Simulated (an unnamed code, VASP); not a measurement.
# Cross-check of ZnSnP2 between VASP and the unnamed code, part 2 of 2

One calculation is typed for both programs; each brings its own data sets. How far apart do they land? The cell is taken from a series of runs on this material, whose earlier steps may have relaxed, scaled, displaced or heated it; both programs get it as it stands.

VASP 6.6.1 and the unnamed code.

So far: Set-up; the unnamed code: relaxation of cell and atoms, r2SCAN with rVV10.

## (3) VASP: relaxation of cell and atoms, r2SCAN with rVV10

Level of this step: r2SCAN with rVV10; plane waves and PAW (Zn, Sn_d, P) (VASP).

The same cell, functional, mesh and smearing now go to VASP, with its own data sets.

Lines of VASP's logs that name or quote its potential files are left out.

File INCAR:

```
SYSTEM = ZnSnP2
PREC = Accurate
ENCUT = 550
EDIFF = 1E-07
NELM = 120
ISMEAR = 0
SIGMA = 0.02
LREAL = .FALSE.
ALGO = Normal
METAGGA = R2SCAN
LUSE_VDW = .TRUE.
IVDW_NL = 2
BPARAM = 11.95
CPARAM = 0.0093
LASPH = .TRUE.
NBANDS = 44
LORBIT = 11
LWAVE = .FALSE.
LCHARG = .FALSE.
ISIF = 3
IBRION = 2
NSW = 80
EDIFFG = -0.005
GGA_COMPAT = .FALSE.
NELMIN = 4
EFERMI = MIDGAP
LMIXTAU = .TRUE.
KPAR = 2
```

File POSCAR:

```
ZnSnP2
1.0
   -2.8237510000      2.8237510000      5.6621700000
    2.8237510000     -2.8237510000      5.6621700000
    2.8237510000      2.8237510000     -5.6621700000
Zn Sn P
2 2 4
Direct
    0.7500000000      0.2500000000      0.5000000000
    0.0000000000      0.0000000000      0.0000000000
    0.2500000000      0.7500000000      0.5000000000
    0.5000000000      0.5000000000      0.0000000000
    0.3749998673      0.3536229825      0.4786229381
    0.6463769292      0.1250000444      0.0213770619
    0.1036230708      0.6249999556      0.9786229381
    0.8749998673      0.8963769292      0.5213768849
```

File KPOINTS:

```
Automatic mesh
0
Gamma
6 6 6
0 0 0
```

Potentials, in the order of the species: Zn, Sn_d and P (PBE family, release 64).

The run is started by

```bash
> mpirun -np 2 vasp_std
```

Numbers of over 12 decimals in the logs are rounded to 6 here.

Output:

```text
[banner, memory and clock lines left out]
running    2 mpi-ranks, on    1 nodes
 distrk:  each k-point on    1 cores,    2 groups
 distr:  one band on    1 cores,    1 groups

 POSCAR found type information on POSCAR ZnSnP
 POSCAR found :  3 types and       8 ions
|                                                                             |
|               ----> ADVICE to this user running VASP <----                  |
|                                                                             |
|     You have switched on vdW-DFT.                                           |
|     This routine was written and supplied by Jiri Klimes. We recommend      |
|     that you carefully read and cite the following publications:            |
|       J. Klimes, D.R. Bowler, A. Michelides                                 |
|          J. Phys.: Cond Matt. 22 022201 (2010)                              |
|       J. Klimes, D.R. Bowler, A. Michelides                                 |
|          Phys. Rev. B. 83, 195131 (2011)                                    |
|     and references therein.                                                 |
|                                                                             |

|                                                                             |
|               ----> ADVICE to this user running VASP <----                  |
|                                                                             |
|     You enforced a specific xc type in the INCAR file but a different       |
|     [... a line on the potential file left out ...]
|     I HOPE YOU KNOW WHAT YOU ARE DOING!                                     |
|                                                                             |

 LDA part: xc-table for (None), standard interpolation
 POSCAR, INCAR and KPOINTS ok, starting setup
 FFT: planning ... GRIDC
 FFT: planning ... GRID_SOFT
 FFT: planning ... GRID
 WAVECAR not read
 entering main loop
       N       E                     dE             d eps       ncg     rms          rms(c)
Total rVV10 correction in eV:      1.8059396    77.8201730
Total rVV10 correction in eV:      1.8059396    77.8201730
DAV:   1     0.612257388623E+03    0.61226E+03   -0.35398E+04  2652   0.219E+03
DAV:   2    -0.600727958492E+01   -0.61826E+03   -0.60444E+03  2640   0.562E+02
DAV:   3    -0.109329731637E+03   -0.10332E+03   -0.10076E+03  2908   0.196E+02
DAV:   4    -0.115181903136E+03   -0.58522E+01   -0.58209E+01  3240   0.472E+01
DAV:   5    -0.115322138025E+03   -0.14023E+00   -0.14009E+00  3392   0.789E+00    0.118E+01
Total rVV10 correction in eV:      1.8275864    77.8201747
Total rVV10 correction in eV:      1.8275864    77.8201747
DAV:   6    -0.106784508049E+03    0.85376E+01   -0.66164E+00  3100   0.441E+01    0.878E+00
Total rVV10 correction in eV:      1.8543392    77.8201747
Total rVV10 correction in eV:      1.8543392    77.8201747
DAV:   7    -0.102298109090E+03    0.44864E+01   -0.23015E+00  2964   0.146E+01    0.440E+00
Total rVV10 correction in eV:      1.8869000    77.8201747
Total rVV10 correction in eV:      1.8869000    77.8201747
DAV:   8    -0.103343835759E+03   -0.10457E+01   -0.15099E+00  2780   0.622E+00    0.145E+00
Total rVV10 correction in eV:      1.8817365    77.8201747
Total rVV10 correction in eV:      1.8817365    77.8201747
DAV:   9    -0.103133987389E+03    0.20985E+00   -0.71858E-01  2736   0.556E+00    0.115E+00
Total rVV10 correction in eV:      1.8867072    77.8201747
Total rVV10 correction in eV:      1.8867072    77.8201747
DAV:  10    -0.103434184990E+03   -0.30020E+00   -0.35866E-01  2696   0.334E+00    0.265E-01
Total rVV10 correction in eV:      1.8854818    77.8201747
Total rVV10 correction in eV:      1.8854818    77.8201747
DAV:  11    -0.103492126823E+03   -0.57942E-01   -0.45775E-02  2820   0.123E+00    0.984E-02
Total rVV10 correction in eV:      1.8861928    77.8201747
Total rVV10 correction in eV:      1.8861928    77.8201747
DAV:  12    -0.103492420939E+03   -0.29412E-03   -0.24682E-03  3192   0.334E-01    0.116E-01
Total rVV10 correction in eV:      1.8866665    77.8201747
Total rVV10 correction in eV:      1.8866665    77.8201747
DAV:  13    -0.103492290319E+03    0.13062E-03   -0.11115E-03  2828   0.234E-01    0.617E-02
Total rVV10 correction in eV:      1.8875119    77.8201747
Total rVV10 correction in eV:      1.8875119    77.8201747
DAV:  14    -0.103491817302E+03    0.47302E-03   -0.11530E-03  2752   0.281E-01    0.506E-02
Total rVV10 correction in eV:      1.8872731    77.8201747
Total rVV10 correction in eV:      1.8872731    77.8201747
DAV:  15    -0.103492891324E+03   -0.10740E-02   -0.99880E-04  2764   0.218E-01    0.527E-03
[...]
Total rVV10 correction in eV:      1.8793688    77.8201742
Total rVV10 correction in eV:      1.8793702    77.8201742
Total rVV10 correction in eV:      1.8793702    77.8201742
   3 F= -.10349704E+03 E0= -.10349704E+03  d E =-.413157E-02
[...]
4 F= -.10349704E+03 E0= -.10349704E+03  d E =-.412507E-02
[...]
5 F= -.10349727E+03 E0= -.10349727E+03  d E =-.232987E-03
[...]
6 F= -.10349732E+03 E0= -.10349732E+03  d E =-.280627E-03
 curvature:  -0.51 expect dE=-0.178E-04 dE for cont linesearch -0.171E-04
 ZBRENT: increasing intervall
 opt :   1.8293  next Energy=  -103.497348 (dE=-0.313E-03)
 bond charge predicted
       N       E                     dE             d eps       ncg     rms          rms(c)
Total rVV10 correction in eV:      1.8794569    77.8201742
Total rVV10 correction in eV:      1.8794569    77.8201742
DAV:   1    -0.103497330588E+03   -0.14745E-04   -0.26861E-03  2644   0.217E-01    0.314E-02
Total rVV10 correction in eV:      1.8793998    77.8201742
Total rVV10 correction in eV:      1.8793998    77.8201742
DAV:   2    -0.103497362317E+03   -0.31729E-04   -0.22583E-04  3196   0.103E-01    0.158E-02
Total rVV10 correction in eV:      1.8793892    77.8201742
Total rVV10 correction in eV:      1.8793892    77.8201742
DAV:   3    -0.103497365263E+03   -0.29452E-05   -0.12245E-05  3056   0.319E-02    0.828E-03
Total rVV10 correction in eV:      1.8793715    77.8201742
Total rVV10 correction in eV:      1.8793715    77.8201742
DAV:   4    -0.103497369550E+03   -0.42872E-05   -0.31878E-06  3124   0.146E-02    0.403E-03
Total rVV10 correction in eV:      1.8793684    77.8201742
Total rVV10 correction in eV:      1.8793684    77.8201742
DAV:   5    -0.103497370276E+03   -0.72635E-06   -0.65984E-07  2580   0.633E-03    0.130E-03
Total rVV10 correction in eV:      1.8793665    77.8201742
Total rVV10 correction in eV:      1.8793665    77.8201742
DAV:   6    -0.103497370985E+03   -0.70865E-06   -0.13192E-07  1824   0.276E-03    0.730E-04
Total rVV10 correction in eV:      1.8793664    77.8201742
Total rVV10 correction in eV:      1.8793664    77.8201742
DAV:   7    -0.103497370831E+03    0.15402E-06   -0.12505E-07  1796   0.241E-03    0.207E-04
Total rVV10 correction in eV:      1.8793665    77.8201742
Total rVV10 correction in eV:      1.8793665    77.8201742
DAV:   8    -0.103497370914E+03   -0.83121E-07   -0.25610E-08  1464   0.121E-03
Total rVV10 correction in eV:      1.8793663    77.8201742
Total rVV10 correction in eV:      1.8793663    77.8201742
Total rVV10 correction in eV:      1.8793664    77.8201742
Total rVV10 correction in eV:      1.8793664    77.8201742
   7 F= -.10349737E+03 E0= -.10349737E+03  d E =-.335763E-03
 curvature:  -0.96 expect dE=-0.252E-05 dE for cont linesearch -0.235E-06
 trial: gam=-0.01959 g(F)=  0.393E-06 g(S)=  0.225E-05 ort = 0.841E-05 (trialstep = 0.111E+01)
 search vector abs. value=  0.242E-05
 reached required accuracy - stopping structural energy minimisation
```

OUTCAR, selected parts (step 3):

```text
ion  position               nearest neighbor table
   1  0.750  0.250  0.500-   6 2.38   7 2.38   8 2.38   5 2.38
   2  0.000  0.000  0.000-   5 2.38   8 2.38   7 2.38   6 2.38
   3  0.250  0.750  0.500-   6 2.52   5 2.52   7 2.52   8 2.52
   4  0.500  0.500  0.000-   7 2.52   8 2.52   5 2.52   6 2.52
   5  0.375  0.354  0.479-   2 2.38   1 2.38   4 2.52   3 2.52
   6  0.646  0.125  0.021-   1 2.38   2 2.38   3 2.52   4 2.52
   7  0.104  0.625  0.979-   2 2.38   1 2.38   4 2.52   3 2.52
   8  0.875  0.896  0.521-   2 2.38   1 2.38   4 2.52   3 2.52

  LATTYP: Found a body centered tetragonal cell.
 ALAT       =     5.6475020000
 C/A-ratio  =     2.0051945090

 Subroutine GETGRP returns: Found  8 space group operations
 (whereof  4 operations were pure point group operations)

The static configuration has the point symmetry S_4 .
 The point group associated with its full space group is D_2d.

 Found     30 irreducible k-points:

   k-points           NKPTS =     30   k-points in BZ     NKDIM =     30   number of bands    NBANDS=     44

   dimension x,y,z NGX =    54 NGY =   54 NGZ =   54
   dimension x,y,z NGXF=   108 NGYF=  108 NGZF=  108

   ENCUT  =  550.0 eV  40.42 Ry    6.36 a.u.  13.25 13.25 13.25*2*pi/ulx,y,z

   NELECT =      72.0000    total number of electrons

 k-points in reciprocal lattice and weights: Automatic mesh
   0.00000000  0.00000000  0.00000000       0.005
   0.16666667 -0.00000000  0.00000000       0.037
   0.33333333  0.00000000  0.00000000       0.037
   0.50000000 -0.00000000  0.00000000       0.019
   0.16666667  0.16666667  0.00000000       0.037
   0.33333333  0.16666667  0.00000000       0.074
   0.50000000  0.16666667  0.00000000       0.074
  -0.33333333  0.16666667  0.00000000       0.074
  -0.16666667  0.16666667  0.00000000       0.019
[...]
-0.33333333 -0.33333333  0.33333333       0.009
   0.50000000  0.50000000  0.50000000       0.005

 average (electrostatic) potential at core
       1 -39.7817       2 -39.7817       3-107.9492       4-107.9492       5 -86.5048
       6 -86.5048       7 -86.5048       8 -86.5048

 E-fermi :   5.2635

 k-point     1 :       0.0000    0.0000    0.0000
  band No.  band energies     occupation
    ...
     32       1.9690      2.00000
     33       1.9690      2.00000
     34       4.6084      2.00000
     35       4.6168      2.00000
     36       4.6168      2.00000
     37       5.9102      0.00000
     38       6.1851      0.00000
     39       6.4717      0.00000
     40       8.2453      0.00000
     41       8.2453      0.00000
    ...

 k-point     2 :       0.1667   -0.0000    0.0000
  band No.  band energies     occupation
    ...
     32       1.9516      2.00000
     33       2.0781      2.00000
     34       3.4867      2.00000
     35       4.2018      2.00000
     36       4.4358      2.00000
     37       6.6814      0.00000
     38       6.6832      0.00000
     39       6.9213      0.00000
     40       7.9045      0.00000
     41       8.0328      0.00000
    ...

 k-point     3 :       0.3333    0.0000    0.0000
  band No.  band energies     occupation
    ...
     32       1.8758      2.00000
     33       2.4468      2.00000
     34       2.7039      2.00000
     35       3.3223      2.00000
     36       4.0037      2.00000
     37       6.9368      0.00000
     38       7.3655      0.00000
     39       7.7284      0.00000
     40       7.9522      0.00000
     41       8.1741      0.00000
    ...

  Total       -0.0085625     -0.0085625      0.0150250      0.0000000     -0.0000000      0.0000000
  in kB       -0.0767017     -0.0767017      0.1345920      0.0000000     -0.0000000      0.0000000
  external PRESSURE =      -0.0062705 kB  Pullay stress =       0.0000000 kB

  energy-cutoff  :      550.00
  volume of cell :      178.86
      direct lattice vectors                 reciprocal lattice vectors
    -2.815053240  2.815053240  5.642500571     0.000000000  0.177616534  0.088613194
     2.815053240 -2.815053240  5.642500571     0.177616534  0.000000000  0.088613194
     2.815053240  2.815053240 -5.642500571     0.177616534  0.177616534  0.000000000

 POSITION                                       TOTAL-FORCE (eV/Angst)
 -----------------------------------------------------------------------------------
      0.00000      2.81505      2.82125        -0.000000      0.000000      0.000000
      0.00000      0.00000      0.00000        -0.000000      0.000000      0.000000
      2.81505      0.00000      2.82125        -0.000000      0.000000      0.000000
      0.00000      0.00000      5.64250        -0.000000      0.000000      0.000000
      1.28310      1.40753      1.41062        -0.001428      0.000000      0.000000
     -1.40753      1.53195      4.23187        -0.000000      0.001428     -0.000000
      4.22258      1.28310     -1.41062        -0.000000     -0.001428      0.000000
      1.53195      1.40753      7.05313         0.001428      0.000000      0.000000
 -----------------------------------------------------------------------------------
    total drift:                                0.000037      0.000170      0.000138

  FREE ENERGIE OF THE ION-ELECTRON SYSTEM (eV)
  ---------------------------------------------------
  free  energy   TOTEN  =      -103.4973709138 eV

  energy  without entropy=     -103.4973709138  energy(sigma->0) =     -103.49737091

 reached required accuracy - stopping structural energy minimisation

 total charge
# of ion       s       p       d       tot
------------------------------------------
    1        0.561   0.550   9.764  10.875
    2        0.561   0.550   9.764  10.875
    3        1.074   1.253  10.054  12.381
    4        1.074   1.253  10.054  12.381
    5        1.025   1.496   0.000   2.522
    6        1.025   1.496   0.000   2.522
    7        1.025   1.496   0.000   2.522
    8        1.025   1.496   0.000   2.522
--------------------------------------------------
tot          7.370   9.591  39.636  56.597

[... 3 further parts left out ...]
```

## (4) Side by side

Known differences besides the potentials themselves: VASP keeps PBE cores, the unnamed code makes them for the functional; the cutoff is 500 eV in the unnamed code and 550 eV in VASP; the unnamed code adds a Pulay correction to the stress that steers its cell, VASP none. Total energies have different zeros and are not compared.

The two programs side by side:

| quantity | unnamed code | VASP | difference |
| --- | --- | --- | --- |
| volume (Å³) | 178.91 | 178.86 | +0.03 % |
| edge a after relaxation, in the typed setting (Å) | 6.906 | 6.906 | +0.00 % |

## (5) Results

```
difference in volume (relaxation of cell and atoms, r2SCAN with rVV10) : 0.029 %
```

What this shows: The difference in volume is 0.029 % (relaxation of cell and atoms, r2SCAN with rVV10), within the 1.2 % picked in this series as the mark of a large difference, as far as the stopping tolerances let one tell. How closely two codes agree says nothing of how well the functional describes the real material.

[Lines on the potential files, build, host, timing and source positions are cut from VASP's logs without a mark.]

[Logs are printed without paths, hosts, clocks, repeated set-up lines and the standing remarks that a program may print on its own settings, such as how far it seeks lower states.]

[Hosts, paths, dates, database ids (printed as entryN), source tags and the programs' standing remarks are cut or masked in the printed files.]

[VASP runs that did not converge can be left out without a line of their own.]
